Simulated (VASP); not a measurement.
# NaSi16C16 (a cell with a defect) in VASP: a series of runs, part 2 of 2

VASP 6.6.1. Earlier steps stand in the parts before.

## Step 3: Single point, PBE

The input, INCAR:

```
ALGO = Normal
EDIFF = 1E-6
ENCUT = 520
GGA = PE
ISIF = 2
ISMEAR = -1
LASPH = True
LCHARG = True
LELF = True
LREAL = Auto
LVHAR = True
LWAVE = False
NBANDS = 90
NELECT = 134.0
NELM = 60
PREC = Accurate
SIGMA = 0.01
```

The input, KPOINTS:

```
Automatic mesh
0
Gamma
  2 2 2
  0.5 0.5 0.5
```

The input, POSCAR:

```
NaSi16C16
1.0
    6.1879230300      0.0000000600      0.0000000000
   -3.0939615600      5.3588985100      0.0000000000
    0.0000000000      0.0000000000     10.1287833600
Si C Na
16 16 1
Direct
    0.3348282500      0.1650594600      0.9372849000
    0.1659564700      0.3336102200      0.4361814600
    0.0104501600      0.0040598500      0.6819006800
   -0.0011464900      0.0005093100      0.1885578800
    0.3107325700      0.6525754900      0.9454767700
    0.1660919600      0.8351292200      0.4361537100
   -0.0001315100      0.4989451200      0.6807434500
   -0.0013710400      0.5006983600      0.1990884000
    0.8475050500      0.1890285200      0.9454912700
    0.6645344400      0.3334948600      0.4361325900
    0.4960070600      0.0026096500      0.6818505600
    0.4991041600      0.0003517500      0.1884773600
    0.8457624400      0.6542718400      0.9459144300
    0.6656244800      0.8339865000      0.4365372000
    0.4948654400      0.4884698300      0.6818965300
    0.4987989700      0.5005723100      0.1885319300
    0.3350578900      0.1640308100      0.7497337200
    0.1656462600      0.3337383700      0.2504883600
    0.0001339500      0.0003119500      0.4985287100
    0.0006856100     -0.0005055700      0.0007242400
    0.3223044500      0.6574494000      0.7483747900
    0.1660260800      0.8372873200      0.2505056900
   -0.0002872400      0.5001131000      0.4964963400
    0.0002203500      0.4996473000      0.0142317900
    0.8412777800      0.1764882100      0.7483301700
    0.6621805500      0.3334594600      0.2505339000
    0.4997051700      0.0001925500      0.4983332600
    0.5007657200     -0.0010079200      0.0007756200
    0.8396021100      0.6595505800      0.7486050500
    0.6647759900      0.8346447700      0.2497214600
    0.4994736300      0.4995969300      0.4985110900
    0.5003000500      0.4993396400      0.0006210200
   -0.3323501000     -0.1682263700      0.8428060200
```

Potentials or basis: VASP PAW PBE potentials, release 64 (Si, C, Na_pv).

The run is started by

```console
$ cat potpaw_PBE.64/Si/POTCAR potpaw_PBE.64/C/POTCAR potpaw_PBE.64/Na_pv/POTCAR > POTCAR
$ mpirun -np 1 vasp_std > vasp.out
```

OUTCAR:

```text
EDIFF = 1E-6
   ENCUT = 520
   GGA = PE
   ISIF = 2
   ISMEAR = -1
   LASPH = True
   LREAL = Auto
   NELECT = 134.0
   NELM = 60
   PREC = Accurate

 ion  position               nearest neighbor table
   1  0.335  0.165  0.937-  28 1.89  17 1.90  20 1.90  32 1.90   9 3.09   5 3.10  12 3.10  13 3.10
                            13 3.10   5 3.10   9 3.10  15 3.11  11 3.11  16 3.12   3 3.12   4 3.12
   2  0.166  0.334  0.436-  18 1.88  23 1.88  19 1.89  31 1.90   8 3.00   7 3.05  15 3.05   3 3.05
                            16 3.08   4 3.08   6 3.08  10 3.09  14 3.09  14 3.09  10 3.10   6 3.10
   3  0.010  0.004  0.682-  19 1.86  17 1.87  25 1.95  29 1.97  33 2.46  15 3.00  11 3.01   6 3.04
                             2 3.05   7 3.09   7 3.10  14 3.10   1 3.12
   4  0.999  0.001  0.189-  22 1.88  18 1.89  30 1.89  20 1.90   9 3.06   6 3.08   2 3.08  14 3.08
                            13 3.08  12 3.09  16 3.09   8 3.09  16 3.09  12 3.10   8 3.10   1 3.12
   5  0.311  0.653  0.945-  24 1.80  32 1.92  28 1.94  21 2.00  33 2.18   9 2.87  13 2.88  16 3.07
                             8 3.07  12 3.09   1 3.10   1 3.10
   6  0.166  0.835  0.436-  22 1.88  19 1.88  27 1.90  23 1.90   8 3.00   3 3.04  11 3.05   7 3.06
                             4 3.08  12 3.08  10 3.08   2 3.08  14 3.09  14 3.09   2 3.10  10 3.10
   7  1.000  0.499  0.681-  29 1.85  25 1.86  21 1.86  23 1.87   2 3.05  10 3.06   6 3.06  15 3.09
                             3 3.09  11 3.09  11 3.09   3 3.10  15 3.10
   8  0.999  0.501  0.199-  18 1.86  24 1.87  26 1.88  22 1.88  10 3.00   6 3.00   2 3.00  13 3.05
                             9 3.06   5 3.07   4 3.09  16 3.09  12 3.10  12 3.10  16 3.10   4 3.10
   9  0.848  0.189  0.945-  24 1.80  20 1.92  28 1.94  25 2.00  33 2.18   5 2.87  13 2.88   8 3.06
[... 19 lines left out ...]
  21  0.322  0.657  0.748-   7 1.86  15 1.95  11 1.97   5 2.00  33 2.08
  22  0.166  0.837  0.251-   8 1.88   4 1.88   6 1.88  12 1.89
  23  1.000  0.500  0.496-   7 1.87   2 1.88   6 1.90  10 1.90
  24  0.000  0.500  0.014-  13 1.80   5 1.80   9 1.80   8 1.87
  25  0.841  0.176  0.748-   7 1.86   3 1.95  11 1.97   9 2.00  33 2.08
  26  0.662  0.333  0.251-   8 1.88  16 1.88  10 1.88  12 1.89
  27  0.500  0.000  0.498-  11 1.86  14 1.89  10 1.89   6 1.90
  28  0.501  0.999  0.001-   1 1.89  12 1.90   5 1.94   9 1.94  33 2.40
  29  0.840  0.660  0.749-   7 1.85   3 1.97  15 1.97  13 2.00  33 2.08
  30  0.665  0.835  0.250-  12 1.88  14 1.89   4 1.89  16 1.89
  31  0.499  0.500  0.499-  15 1.86  10 1.88   2 1.90  14 1.90
  32  0.500  0.499  0.001-   1 1.90  16 1.90   5 1.92  13 1.94  33 2.39
  33  0.668  0.832  0.843-  29 2.08  25 2.08  21 2.08  13 2.17   5 2.18   9 2.18  32 2.39  20 2.40
                            28 2.40  11 2.45   3 2.46  15 2.46

  LATTYP: Found a hexagonal cell.
 ALAT       =     6.1879230300
 C/A-ratio  =     1.6368631786

  Lattice vectors:

 A1 = (   6.1879230300,   0.0000000600,   0.0000000000)
 A2 = (  -3.0939615600,   5.3588985100,   0.0000000000)
 A3 = (   0.0000000000,   0.0000000000,  10.1287833600)

Analysis of symmetry for initial positions (statically):
=====================================================================
 Subroutine PRICEL returns:
 Original cell was already a primitive cell.

 Routine SETGRP: Setting up the symmetry group for a
 hexagonal supercell.

 Subroutine GETGRP returns: Found  1 space group operations
 (whereof  1 operations were pure point group operations)
 out of a pool of 24 trial point group operations.

The static configuration has the point symmetry C_1 .

Analysis of symmetry for dynamics (positions and initial velocities):
=====================================================================
 Subroutine PRICEL returns:
 Original cell was already a primitive cell.

[... 142 lines left out ...]
   dimension x,y,z NGXF=    96 NGYF=   96 NGZF=  160
   ions per type =              16  16   1
   NGX,Y,Z   is equivalent  to a cutoff of  12.90, 12.90, 13.13 a.u.
   NGXF,Y,Z  is equivalent  to a cutoff of  25.79, 25.79, 26.26 a.u.
 SYSTEM =  unknown system
   PREC   = accura    normal or accurate (medium, high low for compatibility)
   ISTART =      0    job   : 0-new  1-cont  2-samecut
   ICHARG =      2    charge: 1-file 2-atom 10-const
   ISPIN  =      1    spin polarized calculation?
   LNONCOLLINEAR =      F non collinear calculations
   LSORBIT =      F    spin-orbit coupling
   LASPH  =      T    aspherical Exc in radial PAW
   ENCUT  =  520.0 eV  38.22 Ry    6.18 a.u.  11.51 11.51 18.83*2*pi/ulx,y,z
   NELM   =     60;   NELMIN=  2; NELMDL= -5     # of ELM steps
   EDIFF  = 0.1E-05   stopping-criterion for ELM
   LREAL  =      T    real-space projection
   EDIFFG = 0.1E-04   stopping-criterion for IOM
   NSW    =      0    number of steps for IOM
   IBRION =     -1    ionic relax: 0-MD 1-quasi-New 2-CG
   NFREE  =      0    steps in history (QN), initial steepest desc. (CG)
   ISIF   =      2    stress and relaxation
   ISYM   =      2    0-nonsym 1-usesym 2-fastsym
   POTIM  = 0.5000    time-step for ionic-motion
   TEBEG  =    0.0;   TEEND  =   0.0 temperature during run
   PSTRESS=    0.0 pullay stress
   NELECT =     134.0000    total number of electrons
   NUPDOWN=      -1.0000    fix difference up-down
   EMIN   =  10.00;   EMAX   =-10.00  energy-range for DOS
   EFERMI =   0.00;   METHOD = LEGACY
   ISMEAR =    -1;   SIGMA  =   0.01  broadening in eV -4-tet -1-fermi 0-gaus
   EFERMI_NEDOS =   21; number of points for ismear=-14 and -15
   IALGO  =     38    algorithm
   IMIX   =      4    mixing-type and parameters
     AMIX     =   0.40;   BMIX     =  1.00
     AMIX_MAG =   1.60;   BMIX_MAG =  1.00
  volume/ion in A,a.u.               =      10.18        68.68
  Fermi-wavevector in a.u.,A,eV,Ry     =   1.205176  2.277453 19.761775  1.452450
  Thomas-Fermi vector in A             =   2.340880
   LORBIT       =      0    0 simple, 1 ext, 2 COOP (PROOUT), +10 PAW based schemes
   GGA     = PE    functional components
   LHFCALC =     F    Hartree Fock is set to
   AEXX    =    0.0000 exact exchange contribution
   IVDW    =     0    specifies the selected vdW correction
   LEPSILON=     F    determine dielectric tensor
   LRPA    =     F    only Hartree local field effects (RPA)
 non-spin polarized calculation
  energy-cutoff  :      520.00
  volume of cell :      335.88
 maximum number of plane-waves:      9064
 NGX is ok and might be reduce to    48
   NGX = 23   NGY = 23   NGZ = 37

 number of electron     133.9999999 magnetization

 Free energy of the ion-electron system (eV)
  ---------------------------------------------------
  ext. energy  EPLUGINS =         0.00000000
  ---------------------------------------------------
  free energy    TOTEN  =      -246.18659184 eV

  energy without entropy =     -246.18659184  energy(sigma->0) =     -246.18659184

 E-fermi :   8.3798     XC(G=0): -11.3960

 val. band max:        8.0839444711   @ k =  -0.2500   0.2500   0.2500
 cond. band min:      10.8204486903   @ k =  -0.2500   0.2500   0.2500
 fundamental gap:      2.7365042192
 Fermi energy:         8.3797627927

 k-point     1 :       0.2500    0.2500    0.2500
  band No.  band energies     occupation
      1     -15.5512      2.00000
      2     -15.5489      2.00000
      3     -15.4630      2.00000
      4      -6.3449      2.00000
      5      -5.7671      2.00000
      6      -5.3533      2.00000
[... 973 lines left out ...]
     78      13.4043      0.00000
     79      13.4400      0.00000
 [bands above 79 left out]

------------------------ aborting loop because EDIFF is reached ----------------------------------------

  FORCE on cell =-STRESS in cart. coord.  units (eV):
  Direction    XX          YY          ZZ          XY          YZ          ZX
  --------------------------------------------------------------------------------------
  -------------------------------------------------------------------------------------
  Total        6.3867589      4.9725230      3.4005462     -1.2253290     -0.1288436      0.0850631
  in kB       30.4658558     23.7197258     16.2211465     -5.8450144     -0.6146046      0.4057648
  external PRESSURE =      23.4689094 kB  Pullay stress =       0.0000000 kB

 VOLUME and BASIS-vectors are now :
 -----------------------------------------------------------------------------
  energy-cutoff  :      520.00
  volume of cell :      335.88
      direct lattice vectors                 reciprocal lattice vectors
     6.187923030  0.000000060  0.000000000     0.161605112  0.093302757  0.000000000
    -3.093961560  5.358898510  0.000000000    -0.000000002  0.186605511  0.000000000
     0.000000000  0.000000000 10.128783360     0.000000000  0.000000000  0.098728541

 POSITION                                       TOTAL-FORCE (eV/Angst)
 -----------------------------------------------------------------------------------
      1.56120      0.88454      9.49356        -0.079377      0.046796      0.092718
     -0.00525      1.78778      4.41799         0.103537     -0.047768      0.083908
      0.05210      0.02176      6.90682         0.119908     -0.032908      0.097049
      6.17925      0.00273      1.90986        -0.101781      0.073191      0.111107
     -0.09625      3.49709      9.57653        -0.095373      0.145806      0.142689
     -1.55609      4.47537      4.41771         0.112866     -0.081010      0.087571
[... 25 lines left out ...]
      1.55088      2.67591      0.00629         0.064623     -0.076024     -0.055322
      1.55789      4.45739      8.53660        -0.093069      0.041159     -0.038589
 -----------------------------------------------------------------------------------
    total drift:                                0.032560     -0.010207      0.020341

  FREE ENERGIE OF THE ION-ELECTRON SYSTEM (eV)
  ---------------------------------------------------
  free  energy   TOTEN  =      -246.1865918435 eV

  energy  without entropy=     -246.1865918435  energy(sigma->0) =     -246.18659184
```

Run time: 15 min. Hardware: 1 thread of Oxide Virtual Turin-like, shared host; peak memory 0.52 GiB.

Results:

```yaml
Free_energy: -246.1866 eV
Largest_force: 0.244 eV/Å
```

Forces in eV/Å, atoms in the order of the input:
```
Si  -0.079  0.047  0.093
Si   0.104 -0.048  0.084
Si   0.120 -0.033  0.097
Si  -0.102  0.073  0.111
Si  -0.095  0.146  0.143
Si   0.113 -0.081  0.088
Si   0.092 -0.045  0.145
Si  -0.096  0.069  0.101
Si  -0.204 -0.009  0.133
Si   0.128 -0.037  0.097
Si   0.019  0.009  0.067
Si  -0.101  0.062  0.098
Si  -0.093  0.033  0.047
Si   0.119 -0.064  0.078
Si   0.102 -0.062  0.102
Si  -0.100  0.058  0.104
C   -0.167  0.086 -0.129
C    0.159 -0.090 -0.083
C   -0.096  0.034 -0.092
C    0.079 -0.016 -0.074
C   -0.063  0.161 -0.084
C    0.162 -0.154 -0.098
C   -0.116  0.050 -0.133
C    0.117 -0.078 -0.118
C   -0.156  0.005 -0.085
C    0.205 -0.068 -0.111
C   -0.090  0.026 -0.050
C    0.070 -0.029 -0.137
C   -0.076  0.041 -0.099
C    0.171 -0.099 -0.113
C   -0.096  0.048 -0.085
C    0.065 -0.076 -0.055
Na  -0.093  0.041 -0.039
```

Levels at points of the mesh, in eV from the Fermi level:
| k point | band 63 | band 64 | band 65 | band 66 | band 67 | band 68 | band 69 | band 70 | band 71 | band 72 |
| --- | --- | --- | --- | --- | --- | --- | --- | --- | --- | --- |
| (0.25, 0.25, 0.25) | -1.56 | -1.30 | -1.25 | -1.07 | -0.73 | 3.35 | 3.45 | 3.69 | 3.85 | 3.95 |

Caveat: the k points lie up to 0.59 Å⁻¹ apart; the cell carries a net charge on a neutralising background, which shifts energy and pressure; the cell is charged against a uniform background, so pressure and absolute levels hang on convention.

## Step 4: Relaxation of the atoms, PBE

The input, INCAR:

```
SYSTEM = NaSi16C16
ALGO = Normal
EDIFF = 1E-6
EDIFFG = -0.02
ENCUT = 520
GGA = PE
IBRION = 2
ISIF = 2
ISMEAR = -1
LASPH = .True.
LCHARG = .False.
LREAL = Auto
LWAVE = .False.
NELECT = 134.0
NELM = 100
NSW = 90
PREC = Accurate
SIGMA = 0.01
```

The input, KPOINTS:

```
Automatic mesh
0
Gamma
  1 1 1
  0.25 0.25 0.25
```

The input, POSCAR:

```
NaSi16C16
1.0
    6.1879230300      0.0000000600      0.0000000000
   -3.0939615600      5.3588985100      0.0000000000
    0.0000000000      0.0000000000     10.1287833600
Si C Na
16 16 1
Direct
    0.3333333300      0.1666666700      0.9378448600
    0.1666666700      0.3333333300      0.4378448600
    0.0000000000      0.0000000000      0.6879001300
    0.0000000000      0.0000000000      0.1879001300
    0.3333333300      0.6666666700      0.9378448600
    0.1666666700      0.8333333300      0.4378448600
    0.0000000000      0.5000000000      0.6879001300
    0.0000000000      0.5000000000      0.1879001300
    0.8333333300      0.1666666700      0.9378448600
    0.6666666700      0.3333333300      0.4378448600
    0.5000000000      0.0000000000      0.6879001300
    0.5000000000      0.0000000000      0.1879001300
    0.8333333300      0.6666666700      0.9378448600
    0.6666666700      0.8333333300      0.4378448600
    0.5000000000      0.5000000000      0.6879001300
    0.5000000000      0.5000000000      0.1879001300
    0.3333333300      0.1666666700      0.7498071200
    0.1666666700      0.3333333300      0.2498071200
    0.0000000000      0.0000000000      0.5004468900
    0.0000000000      0.0000000000      0.0004468900
    0.3333333300      0.6666666700      0.7498071200
    0.1666666700      0.8333333300      0.2498071200
    0.0000000000      0.5000000000      0.5004468900
    0.0000000000      0.5000000000      0.0004468900
    0.8333333300      0.1666666700      0.7498071200
    0.6666666700      0.3333333300      0.2498071200
    0.5000000000      0.0000000000      0.5004468900
    0.5000000000      0.0000000000      0.0004468900
    0.8333333300      0.6666666700      0.7498071200
    0.6666666700      0.8333333300      0.2498071200
    0.5000000000      0.5000000000      0.5004468900
    0.5000000000      0.5000000000      0.0004468900
    0.1666670000      0.3333330000      0.8438220000
```

The run is started by

```console
$ cat potpaw_PBE.64/Si/POTCAR potpaw_PBE.64/C/POTCAR potpaw_PBE.64/Na_pv/POTCAR > POTCAR
$ mpirun -np 1 vasp_std > vasp.out
```

Wall time 18 min (1 thread of Oxide Virtual Turin-like, shared host); peak memory 0.44 GiB.

The run converged. Its results:

```yaml
Free_energy: -251.8798 eV
Energy_gained_by_relaxing: 55.7 meV/atom
Ionic_steps: 16
Largest_force_after_relaxing: 0.015 eV/Å
```

Forces in eV/Å, atoms in the order of the input:
```
Si   0.003 -0.002  0.007
Si   0.000  0.000 -0.003
Si   0.000  0.002 -0.004
Si   0.000 -0.003  0.002
Si   0.000  0.004  0.007
Si   0.001  0.000 -0.001
Si   0.002 -0.001 -0.004
Si  -0.002  0.001  0.002
Si  -0.003 -0.002  0.007
Si   0.000 -0.001 -0.001
Si   0.000  0.000  0.001
Si   0.000  0.000  0.003
Si   0.000  0.000 -0.001
Si  -0.001  0.000 -0.001
Si  -0.002 -0.001 -0.004
Si   0.002  0.001  0.002
C   -0.002  0.001 -0.002
C    0.000  0.000 -0.004
C    0.000  0.003  0.003
C    0.000  0.000 -0.003
C    0.000 -0.002 -0.002
C   -0.005 -0.003 -0.003
C    0.003 -0.001  0.003
C    0.000  0.000 -0.003
C    0.002  0.001 -0.002
C    0.000  0.006 -0.003
C    0.000  0.000  0.015
C    0.000  0.000 -0.009
C    0.000  0.000 -0.003
C    0.005 -0.003 -0.003
C   -0.003 -0.001  0.003
C    0.000  0.000 -0.003
Na   0.000  0.000  0.000
```

The path:
```csv
step,energy change (eV),largest force (eV/Å),pressure (GPa)
1,0.0000,6.1841,2.47
2,1.7715,11.4863,4.00
3,-1.5246,2.1878,1.64
4,-1.7449,0.7856,1.44
5,-1.7469,0.7844,1.44
6,-1.8229,0.3427,1.29
7,-1.8230,0.3470,1.28
8,-1.8360,0.1735,1.26
9,-1.8360,0.1819,1.26
10,-1.8380,0.0537,1.24
11,-1.8381,0.0392,1.25
12,-1.8386,0.0256,1.25
13,-1.8387,0.0306,1.24
14,-1.8388,0.0250,1.24
15,-1.8388,0.0244,1.24
16,-1.8389,0.0149,1.24
```

Final structure:
```yaml
crystal:
  lattice:
    - [6.18792, 0.00000, 0.00000]
    - [-3.09396, 5.35890, 0.00000]
    - [0.00000, 0.00000, 10.12878]
  atoms:
    - { symbol: Si, position: [0.34504, 0.15496, 0.94544] }
    - { symbol: Si, position: [0.16667, 0.33333, 0.43636] }
    - { symbol: Si, position: [0.99521, 0.99042, 0.68170] }
    - { symbol: Si, position: [0.00008, 0.00015, 0.18833] }
    - { symbol: Si, position: [0.34504, 0.69009, 0.94544] }
    - { symbol: Si, position: [0.16569, 0.83285, 0.43598] }
    - { symbol: Si, position: [0.99521, 0.50479, 0.68170] }
    - { symbol: Si, position: [0.00008, 0.49992, 0.18833] }
    - { symbol: Si, position: [0.80991, 0.15496, 0.94544] }
    - { symbol: Si, position: [0.66715, 0.33431, 0.43598] }
    - { symbol: Si, position: [0.50000, 0.00000, 0.68047] }
    - { symbol: Si, position: [0.50000, 0.00000, 0.19885] }
    - { symbol: Si, position: [0.83333, 0.66667, 0.93713] }
    - { symbol: Si, position: [0.66715, 0.83285, 0.43598] }
    - { symbol: Si, position: [0.50958, 0.50479, 0.68170] }
    - { symbol: Si, position: [0.49985, 0.49992, 0.18833] }
    - { symbol: C, position: [0.33912, 0.16088, 0.74819] }
    - { symbol: C, position: [0.16667, 0.33333, 0.24957] }
    - { symbol: C, position: [0.99984, 0.99968, 0.49831] }
    - { symbol: C, position: [0.00005, 0.00010, 0.00057] }
    - { symbol: C, position: [0.33912, 0.67823, 0.74819] }
    - { symbol: C, position: [0.16443, 0.83222, 0.25036] }
    - { symbol: C, position: [0.99984, 0.50016, 0.49831] }
    - { symbol: C, position: [0.00005, 0.49995, 0.00057] }
    - { symbol: C, position: [0.82177, 0.16088, 0.74819] }
    - { symbol: C, position: [0.66778, 0.33557, 0.25036] }
    - { symbol: C, position: [0.50000, 0.00000, 0.49629] }
    - { symbol: C, position: [0.50000, 0.00000, 0.01411] }
    - { symbol: C, position: [0.83333, 0.66667, 0.74962] }
    - { symbol: C, position: [0.66778, 0.83222, 0.25036] }
    - { symbol: C, position: [0.50032, 0.50016, 0.49831] }
    - { symbol: C, position: [0.49990, 0.49995, 0.00057] }
    - { symbol: Na, position: [0.16667, 0.33333, 0.84277] }
```

Levels at points of the mesh, in eV from the Fermi level:
```csv
k point,band 63,band 64,band 65,band 66,band 67,band 68,band 69,band 70,band 71,band 72
"(0.25, 0.25, 0.25)",-1.04,-0.80,-0.76,-0.55,-0.24,3.89,3.95,4.23,4.40,4.49
```

Caveat: the k points lie up to 1.17 Å⁻¹ apart, too coarse for converged energies, forces and pressures; the cell carries a net charge on a neutralising background, which shifts energy and pressure; the cell is charged against a uniform background, so pressure and absolute levels hang on convention.
